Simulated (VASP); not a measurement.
Wanted: the native input for a VASP 6.6.1 run.

```
Task                   : atomic charges
Functional             : PBE
Potentials or basis    : VASP PAW PBE potentials, release 64 (Cu, O, Rh_pv)
Cutoff                 : 520 eV
k mesh                 : 10 × 10 × 1
Occupations            : gaussian, width 0.05 eV
Spin                   : no spin polarisation
Further INCAR settings : ALGO = Fast; EDIFF = 1e-06
```

The structure of Cu2RhO2 lies in POSCAR:

```
Cu2RhO2
1.0
    3.0750008155      0.0000000000      0.0000000000
   -1.5375004078      2.6630288230      0.0000000000
    0.0000000000      0.0000000000     20.7216700000
Cu O Rh
2 2 1
Direct
    0.6647500000      0.3477340000      0.3594830000
    0.3203350000      0.6393680000      0.6410770000
    0.6928090000      0.3680110000      0.4531780000
    0.3114180000      0.6766940000      0.5477140000
    0.0090020000     -0.0153580000      0.4986230000
```

The cell isn't the ideal one: the (0 0 1) slab of CuRhO2, cut from the database cell, not relaxed; atoms moved at random, drawn with an rms of 0.1 Å.

One way to write it, as run:

INCAR

```
PREC = Accurate
ENCUT = 520
EDIFF = 1E-6
ISMEAR = 0
SIGMA = 0.05
LREAL = False
LASPH = True
NELM = 80
ALGO = Fast
ISIF = 2
LWAVE = False
LCHARG = False
GGA = PE
LORBIT = 11
```

KPOINTS

```
Automatic mesh
0
Gamma
  10 10 1
```

Potentials or basis: VASP PAW PBE potentials, release 64 (Cu, O, Rh_pv).

The run is started by

```console
$ cat potpaw_PBE.64/Cu/POTCAR potpaw_PBE.64/O/POTCAR potpaw_PBE.64/Rh_pv/POTCAR > POTCAR
$ mpirun -np 1 vasp_std > vasp.out
```

Results of the run:

* Largest force: 3.836 eV/Å
* Band gap on the k mesh: none (metal or under the smearing width)
* Valence electrons inside the program's atomic spheres: Cu 9.76; O 4.99, 4.97; Rh 13.76

Caveat: an odd number of electrons without spin polarisation forces a metal; a magnetic or distorted state may lie lower; the run has no spin polarisation; semilocal functionals often make such compounds metallic where correlation or magnetic order opens a gap, which also shifts bond lengths.

Run time: 3.1 min on 1 thread of Intel(R) Xeon(R) 6975P-C (Granite Rapids), on a shared host, peak memory 0.45 GiB.
